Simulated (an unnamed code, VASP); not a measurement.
# Cross-check of TiFe between VASP and the unnamed code, part 2 of 2

Aim: how closely do two programs agree when they are given the same cell, functional and k mesh? The cell is taken from a series of VASP runs on this material, whose earlier steps may have relaxed, scaled or displaced it; both programs get it as it stands.

VASP 6.6.1 and the unnamed code.

So far: The starting structure; VASP: relaxation of cell and atoms, r2SCAN.

### 3. The unnamed code: relaxation of cell and atoms, r2SCAN

Level of this step: the unnamed code beside VASP: Kohn-Sham DFT, plane waves, r2SCAN (unnamed code).

The unnamed code runs on its default PAW (the set named soft_2) files.

The same cell, functional, mesh and smearing now go to the unnamed code, which takes its cutoff from its data sets.

Contents of input.yaml:

```yaml
crystal:
  lattice:
    - [2.9393008751, 0.0, 0.0]
    - [0.0, 2.9393008751, 0.0]
    - [0.0, 0.0, 2.9393008751]
  atoms:
    - { symbol: Fe, position: [0.0, 0.0, 0.0], spin: 3.0 }
    - { symbol: Ti, position: [0.5, 0.5, 0.5], spin: 1.0 }
hamiltonian:
  xc: r2scan
  pseudopotentials: { kind: paw }
magnetization:
  spin_polarized: true
kpoints:
  mp_grid: { grid: [10, 10, 10] }
scf:
  occupations: { method: methfessel_paxton, width: 0.1 }
relax:
  f_tol: 0.01
  max_steps: 60
  cell: { stress_tol: 0.05 }
output:
  forces: true
  stress: true
```

On the command line:

```sh
> dft run input.yaml --threads 4 --pin off --max-ram 9216MiB --backend cpu --events-out ev --progress --plain --runs-dir out
```

Numbers of over 12 decimals in the logs are rounded to 6 here.

The program printed:

```text
Engine: dft, aarch64-unknown-linux-gnu
Pseudopotentials: kind: paw
Pseudopotential: Fe, paw, valence charge 16, recommended cutoff 500 eV (meta_gga), Fe.paw
Pseudopotential: Ti, paw, valence charge 12, recommended cutoff 500 eV (meta_gga), Ti.paw
Functional definition: r2SCAN
  parameter k0 = 0.174
  parameter k1 = 0.065
  parameter a1 = 4.9479
  exchange = r2scan_x(k0 = k0, k1 = k1, a1 = a1)
  correlation = r2scan_c
Crystal: 2 atoms, lattice volume = 25.394 Å³
Basis set: ecut = 500 eV, 619 PW (Γ), exchange–correlation on 96×96×96 points (64 copies of the dense FFT grid, shifted against one another)
Bands: 20, of which v1, the nominal top of the filled ones, is band 14 counted from 1 (13 counted from 0)
Symmetry: 48 space group operations
Space group: Pm-3m (ITA 221), of the structure as read, at distance tolerance 2.9e-5 Å
Magnetic group: BNS 221.92 (UNI 1594), of the structure as read, at distance tolerance 2.9e-5 Å
k-points: 56 of 1000
Non-local potential: Fe, projectors of the file, l = 0: 3, l = 1: 2, l = 2: 3, l = 3: 1
Non-local potential: Ti, projectors of the file, l = 0: 3, l = 1: 2, l = 2: 3, l = 3: 1
PAW form: soft (Blöchl's): semilocal exchange-correlation on the pseudo side does not see the compensation charge
PAW frozen core: Fe, regenerated for the run's functional (the file was generated under x = pbe(κ = 0.804, μ = 0.219515), c = pbe(β = 0.066725))
PAW frozen core: Ti, regenerated for the run's functional (the file was generated under x = pbe(κ = 0.804, μ = 0.219515), c = pbe(β = 0.066725))
PAW one-centre angular grid: Fe, 590 points (default); XC on 160 Gauss nodes
PAW one-centre angular grid: Ti, 590 points (default); XC on 160 Gauss nodes
Initial density: superposition of atomic densities (chi_scale 0.1, normalization cell)
Starting moments: Σ|m| = 4 μB on 2 of 2 sites
Initial wavefunctions: pseudopotential atomic-orbital guess
Functional: x = r2scan, c = r2scan; τ floored in thin density (d = 2e-4 eV/Å³)
SCF iter   1: F=—  HF=-6989.268497 eV  |F-HF|=—  |Δ(HF+E_count)|=         —  Δρ=8.65e-2 (↑8.65e-2 ↓3.98e-2)  dr2=1.88e0  dr2_τ=3.55e-2  dr2_m=5.27e-1  M=2.484 μB ∫|m|=2.666 μB  β_m=0.79  ethr=3.10e-3  ⟨swp⟩=3.8  Hψ=8443  notcnv=0
Mixer restart at iter 1: flushing history
preconditioner: auto → none  [metal: Δε(μ)=0.064 eV  Ē_g=6.403 eV  σ=0.100 eV  W_gap=0.34  n_scr=6 (ndim 8)  ℏωp=25.5 eV  f_vac=0.000  D(μ)=2.79/eV (n_scr^D=32)  sad-step TF]
SCF iter   2: F=—  HF=-6989.059382 eV  |F-HF|=—  |Δ(HF+E_count)|=   2.09e-1  Δρ=4.14e-2 (↑4.14e-2 ↓2.11e-2)  dr2=7.27e-1  dr2_τ=6.95e-3  dr2_m=1.03e-1  M=2.045 μB ∫|m|=2.684 μB  β_m=1.00  ethr=3.10e-3  ⟨swp⟩=2.6  Hψ=4344  notcnv=0  defer=76  κ⁻¹=1.0e0(r=1)
SCF iter   3: F=—  HF=-6989.448356 eV  |F-HF|=—  |Δ(HF+E_count)|=   3.89e-1  Δρ=1.33e-2 (↑1.33e-2 ↓1.01e-2)  dr2=6.06e-2  dr2_τ=2.23e-3  dr2_m=8.98e-3  M=1.657 μB ∫|m|=2.906 μB  β_m=1.00  ethr=2.60e-3  ⟨swp⟩=2.3  Hψ=3704  notcnv=0  defer=80  κ⁻¹=4.4e-1(r=2)
SCF iter   4: F=—  HF=-6990.540981 eV  |F-HF|=—  |Δ(HF+E_count)|=         —  Δρ=5.55e-2 (↑5.55e-2 ↓4.27e-2)  dr2=9.98e-2  dr2_τ=1.20e-2  dr2_m=4.96e-1  M=0.558 μB ∫|m|=2.959 μB  β_m=1.00  ethr=2.17e-4  ⟨swp⟩=2.2  Hψ=3986  notcnv=0  defer=89
Mixer restart at iter 4: flushing history
SCF iter   5: F=—  HF=-6990.744159 eV  |F-HF|=—  |Δ(HF+E_count)|=   2.03e-1  Δρ=5.31e-2 (↑4.37e-2 ↓5.31e-2)  dr2=1.99e0  dr2_τ=6.05e-3  dr2_m=9.97e-3  M=0.518 μB ∫|m|=2.863 μB  β_m=1.00  ethr=1.79e-4  ⟨swp⟩=2.9  Hψ=4924  notcnv=0  defer=90
SCF iter   6: F=—  HF=-6990.724664 eV  |F-HF|=—  |Δ(HF+E_count)|=   1.95e-2  Δρ=3.40e-2 (↑3.40e-2 ↓1.29e-2)  dr2=4.19e-1  dr2_τ=4.66e-3  dr2_m=3.82e-2  M=0.419 μB ∫|m|=2.760 μB  β_m=1.00  ethr=1.79e-4  ⟨swp⟩=3.0  Hψ=5746  notcnv=0  defer=122  κ⁻¹=1.0e0(r=1)
SCF iter   7: F=—  HF=-6990.640840 eV  |F-HF|=—  |Δ(HF+E_count)|=   8.38e-2  Δρ=4.98e-3 (↑2.66e-3 ↓4.98e-3)  dr2=9.29e-3  dr2_τ=1.39e-4  dr2_m=1.59e-3  M=0.443 μB ∫|m|=2.751 μB  β_m=1.00  ethr=1.79e-4  ⟨swp⟩=2.1  Hψ=4954  notcnv=0  defer=120  κ⁻¹=4.1e-3(r=2)
SCF iter   8: F=—  HF=-6990.948845 eV  |F-HF|=—  |Δ(HF+E_count)|=         —  Δρ=6.88e-2 (↑6.88e-2 ↓5.85e-2)  dr2=2.79e-2  dr2_τ=1.48e-2  dr2_m=9.23e-1  M=0.022 μB ∫|m|=1.707 μB  β_m=1.00  ethr=3.32e-5  ⟨swp⟩=1.6  Hψ=2735  notcnv=0  defer=117
Mixer restart at iter 8: flushing history
SCF iter   9: F=—  HF=-6990.751504 eV  |F-HF|=—  |Δ(HF+E_count)|=   1.97e-1  Δρ=2.60e-2 (↑2.12e-2 ↓2.60e-2)  dr2=4.66e-1  dr2_τ=1.29e-3  dr2_m=2.20e-3  M=0.068 μB ∫|m|=1.634 μB  β_m=0.30  ethr=1.79e-4  ⟨swp⟩=2.5  Hψ=4548  notcnv=0  defer=117
SCF iter  10: F=—  HF=-6990.731458 eV  |F-HF|=—  |Δ(HF+E_count)|=   2.00e-2  Δρ=2.05e-2 (↑2.05e-2 ↓4.58e-3)  dr2=1.26e-1  dr2_τ=1.25e-3  dr2_m=1.71e-2  M=0.026 μB ∫|m|=1.539 μB  β_m=0.87  ethr=1.79e-4  ⟨swp⟩=2.6  Hψ=5320  notcnv=0  defer=119  κ⁻¹=1.0e0(r=1)
SCF iter  11: F=—  HF=-6990.714560 eV  |F-HF|=—  |Δ(HF+E_count)|=   1.69e-2  Δρ=5.80e-3 (↑5.43e-3 ↓5.80e-3)  dr2=3.24e-4  dr2_τ=1.55e-4  dr2_m=7.27e-3  M=0.036 μB ∫|m|=1.477 μB  β_m=1.00  ethr=1.79e-4  ⟨swp⟩=2.0  Hψ=4090  notcnv=0  defer=119  κ⁻¹=1.9e-3(r=2)
[...]
SCF iter  57: F=—  HF=-6990.735515 eV  |F-HF|=—  |Δ(HF+E_count)|=   1.26e-5  S|Δr|=    0.00e0  Δρ=5.16e-6 (↑5.16e-6 ↓3.98e-6)  dr2=2.99e-9  dr2_τ=6.54e-11  dr2_m=3.77e-9  M=-0.000 μB ∫|m|=0.003 μB  β_m=1.20  ethr=3.57e-10  ⟨swp⟩=2.9  Hψ=9341  notcnv=0  κ⁻¹=5.5e-7(r=8)
iter 58 did not close the SCF: its close was put off for a magnetic moment that had not settled (scf_convergence_deferred on its scf_iter line)
SCF iter  58: F=-6990.735516 eV  HF=-6990.735516 eV  |F-HF|=8.64e-8  |Δ(HF+E_count)|=   7.23e-7  S|Δr|=    0.00e0  Δρ=2.67e-6 (↑1.45e-6 ↓2.67e-6)  dr2=2.09e-9  dr2_τ=3.98e-11  dr2_m=6.51e-10  M=0.000 μB ∫|m|=0.001 μB  β_m=1.20  ethr=1.07e-11  ⟨swp⟩=4.7  Hψ=7321  notcnv=0  κ⁻¹=2.1e-7(r=8)
iter 59 did not close the SCF: its close was put off for a magnetic moment that had not settled (scf_convergence_deferred on its scf_iter line)
SCF iter  59: F=-6990.735516 eV  HF=-6990.735516 eV  |F-HF|=2.57e-8  |Δ(HF+E_count)|=   8.84e-8  S|Δr|=    0.00e0  Δρ=1.10e-6 (↑1.10e-6 ↓8.23e-7)  dr2=1.77e-10  dr2_τ=1.14e-11  dr2_m=1.31e-10  M=0.000 μB ∫|m|=0.001 μB  β_m=1.20  ethr=7.47e-12  ⟨swp⟩=1.1  Hψ=6788  notcnv=0  κ⁻¹=1.1e-7(r=8)
iter 60 did not close the SCF: its close was put off for a magnetic moment that had not settled (scf_convergence_deferred on its scf_iter line)
SCF iter  60: F=-6990.735516 eV  HF=-6990.735516 eV  |F-HF|=8.11e-9  |Δ(HF+E_count)|=   2.25e-8  S|Δr|=    0.00e0  Δρ=5.14e-7 (↑5.14e-7 ↓4.91e-7)  dr2=3.24e-11  dr2_τ=2.81e-12  dr2_m=2.96e-11  M=0.000 μB ∫|m|=0.000 μB  β_m=1.14  ethr=1.00e-12  ⟨swp⟩=1.0  Hψ=6707  notcnv=0  κ⁻¹=5.2e-8(r=8)
SCF iter  61: F=-6990.735516 eV  HF=-6990.735516 eV  |F-HF|=1.69e-9  |Δ(HF+E_count)|=   7.66e-9  S|Δr|=    0.00e0  Δρ=2.28e-7 (↑2.06e-7 ↓2.28e-7)  dr2=3.08e-12  dr2_τ=2.16e-13  dr2_m=8.03e-12  M=0.000 μB ∫|m|=0.000 μB  ethr=1.00e-12  ⟨swp⟩=1.0  Hψ=6742  notcnv=0
WARN: the starting moments were not kept: the SCF closed with an absolute magnetisation of 8.5e-5 μB, where they sum to 4 μB in size (2 sites). That is at most 0.1 of that sum. Measured as dr2_m measures the in/out step, that magnetisation stands 4.5e-9 eV from none, at or under the dr2_threshold of 1.0e-7 eV: it is no larger than a step whose dr2_m would equal this threshold. The system may hold no moment; this SCF  [...]
SCF 1 converged in 61 iterations: F = -6990.735516 eV  dr2 = 3.08e-12
  greatest PAW one-centre occupation: 1.001 electrons in one spin orbital (limit 2), on the Fe atom at site 0 (counted from 0), in its partial waves of l = 1
relax step   1: F+E_penalty+E_count = -6990.73551593 eV  Δ(F+E_penalty+E_count) = +0.000e0 eV  max|allowed force component| = 9.046e-29 eV/Å  Δτ_max = 0.0000 Å  P = -0.269 GPa  Ω = 25.394 Å³  (61 SCF iters, dr2 threshold 1.00e-7 eV, accepted)
[...]
relax step   2: F+E_penalty+E_count = -6990.73556529 eV  Δ(F+E_penalty+E_count) = -4.935e-5 eV  max|allowed force component| = 9.203e-31 eV/Å  Δτ_max = 0.0000 Å  P = -0.010 GPa  Ω = 25.362 Å³  energy of the carried Pulay correction = +2.116e-5 eV  (8 SCF iters, dr2 threshold 1.82e-7 eV, accepted)
[...]
relax step   3: F+E_penalty+E_count = -6990.73554793 eV  Δ(F+E_penalty+E_count) = +1.736e-5 eV  max|allowed force component| = 1.298e-29 eV/Å  Δτ_max = 0.0000 Å  P = -0.011 GPa  Ω = 25.362 Å³  stress off target by 1.08e-2 GPa  SCF on the basis re-selected at this cell (its energy is not comparable with the rows above)  (7 SCF iters)
basis re-selected at this cell: Δ(F+E_penalty+E_count) = +1.736e-5 eV, ΔP = -0.001 GPa vs the last step (what re-selecting the basis moved, of the pressure what is left beyond the Pulay correction that the steps carried, after the strain that the cell walked since its last selection, with what the two solves' SCF thresholds leave and, on support functions, any second-order correction that the steps lacked; it is no m [...]
SCF converged after 7 iterations
Stability not checked: this state was not tested for a lower state beside it, because cold or Methfessel-Paxton smearing, or corrected tetrahedra, fill the levels in a way that the test cannot read (fill_not_monotonic; see scf.lower_state_search)
Magnetization: -0.0000 μB (14.0000 up, 14.0000 down)
Absolute magnetization: 0.0001 μB (∫|ρ↑−ρ↓|, with the PAW one-centre terms)
Spin contamination: 0.0000 ħ² per cell (⟨S²⟩ above its minimum at these occupations)
Per-site moments (μB) at R_I (Å): [(2.3311040366062317e-5, 1.049577), (-1.8650119475507883e-5, 1.049577)]
Free energy (F): -6990.735548 eV
Harris-Foulkes:  -6990.735548 eV  (|F-HF|=9.09e-12)
Internal energy: -6990.734632 eV  (E = F + TS)
E sigma→0 (E₀):  -6990.735319 eV
Entropy (-TS):   -0.000916 eV (-0.458 meV/atom)
Fermi energy:    17.778146 eV
--- Per-component energies (eV) ---
  E_band       = -368.097337
  E_kinetic    = 630.666800
  E_local      = -2891.429014  (includes V_loc(G=0)·N_el)
  E_nonlocal   = 221.997776
  E_hartree    = 1225.724983
  E_xc         = -208.876609
  E_vxc        = -305.113516  (∫ρ·V_xc dr)
  E_paw        = -2432.483097  (= ΣΔE_a)
  E_vpaw       = -497.244662  (= ΣTr[D̂ρ^β])
  E_aug_tail   = 0.000332  (compensation charges beyond the density's cutoff)
  E_vtau       = 21.574883  (kinetic-family band-sum trace: ∫τ·v_τ [+ j·A + Jᵃ·Aᵃ] dr)
  E_ewald      = -3535.792870
  E_core_change = -0.542932  (= ΣΔE_core)
  E_smearing   = -0.000916  (= −TS)
  E_closure    = 0.000000  (closes the sum)
  Σ components = -6990.735548   (vs F -6990.735548, Δ=0.00e0)
--- Forces (eV/Å), atoms counted from 1 ---
  atom   1  Fe    -0.00000000    -0.00000000    -0.00000000
  atom   2  Ti     0.00000000    -0.00000000    -0.00000000
  max |Σ_I F_I| component: 2.45e-29 eV/Å
--- Stress (GPa, compression-positive) ---
       -0.010791      -0.000000      -0.000000
       -0.000000      -0.010791      -0.000000
       -0.000000      -0.000000      -0.010791
  P = ⅓ Tr σ = -0.0108 GPa (-0.108 kbar)
--- Relaxed structure (2 steps of the walk, 2 accepted, 1 SCFs on fresh bases) ---
  F+E_penalty+E_count = -6990.73554793 eV   max|allowed force component| = 1.298e-29 eV/Å   (the final SCF, on the basis selected at the relaxed cell)
  cell:  # Å, volume = 25.3618 Å³
    - [2.938055, 0, 0]
    - [0, 2.938055, 0.0]
    - [0, 0, 2.938055]
  atoms:
    - { symbol: Fe, position: [0, 0, 0] }
    - { symbol: Ti, position: [0.5, 0.5, 0.5] }
```

The job ended after 18 s (4 threads of Arm Neoverse V1, shared host; peak memory 0.44 GiB).

### 4. Differences

Known differences besides the potentials themselves: VASP keeps PBE cores, the unnamed code makes them for the functional; both relaxations stop at a tolerance, which leaves soft axes loose, and VASP keeps its plane-wave basis; the data sets hold 28 valence electrons in the unnamed code (default PAW (the set named soft_2) files) and 20 in VASP; the cutoff is 500 eV in the unnamed code and 450 eV in VASP; the unnamed code adds a Pulay correction to the stress that steers its cell, VASP none. Total energies have different zeros and are not compared.

The two programs side by side:

```tsv
quantity	unnamed code	VASP	difference
volume (Å³)	25.36	25.39	-0.13 %
edge a after relaxation, in the typed setting (Å)	2.938	2.939	-0.04 %
```

The walks stopped with -0.01 GPa left in the unnamed code and -0.04 GPa in VASP; each walk ends within a tolerance, so the volume difference is uncertain by about these residues over the bulk modulus, most in soft cells.

### 5. What came out

```
difference in volume (relaxation of cell and atoms, r2SCAN) : -0.13 %
```

The difference in volume is -0.13 % (relaxation of cell and atoms, r2SCAN), within the 1.2 % picked in this series as the mark of a large difference, as far as the stopping tolerances let one tell. Such differences can come from data sets, numerical settings and the points named under the comparisons, not from the functional's error against experiment.

[Lines on the potential files, build, host, timing and source positions are cut from VASP's logs without a mark.]

[Logs are printed without paths, hosts, clocks, repeated set-up lines and the standing remarks that a program may print on its own settings, such as how far it seeks lower states.]

[Hosts, paths, dates, database ids (printed as entryN), source tags and the programs' standing remarks are cut or masked in the printed files.]
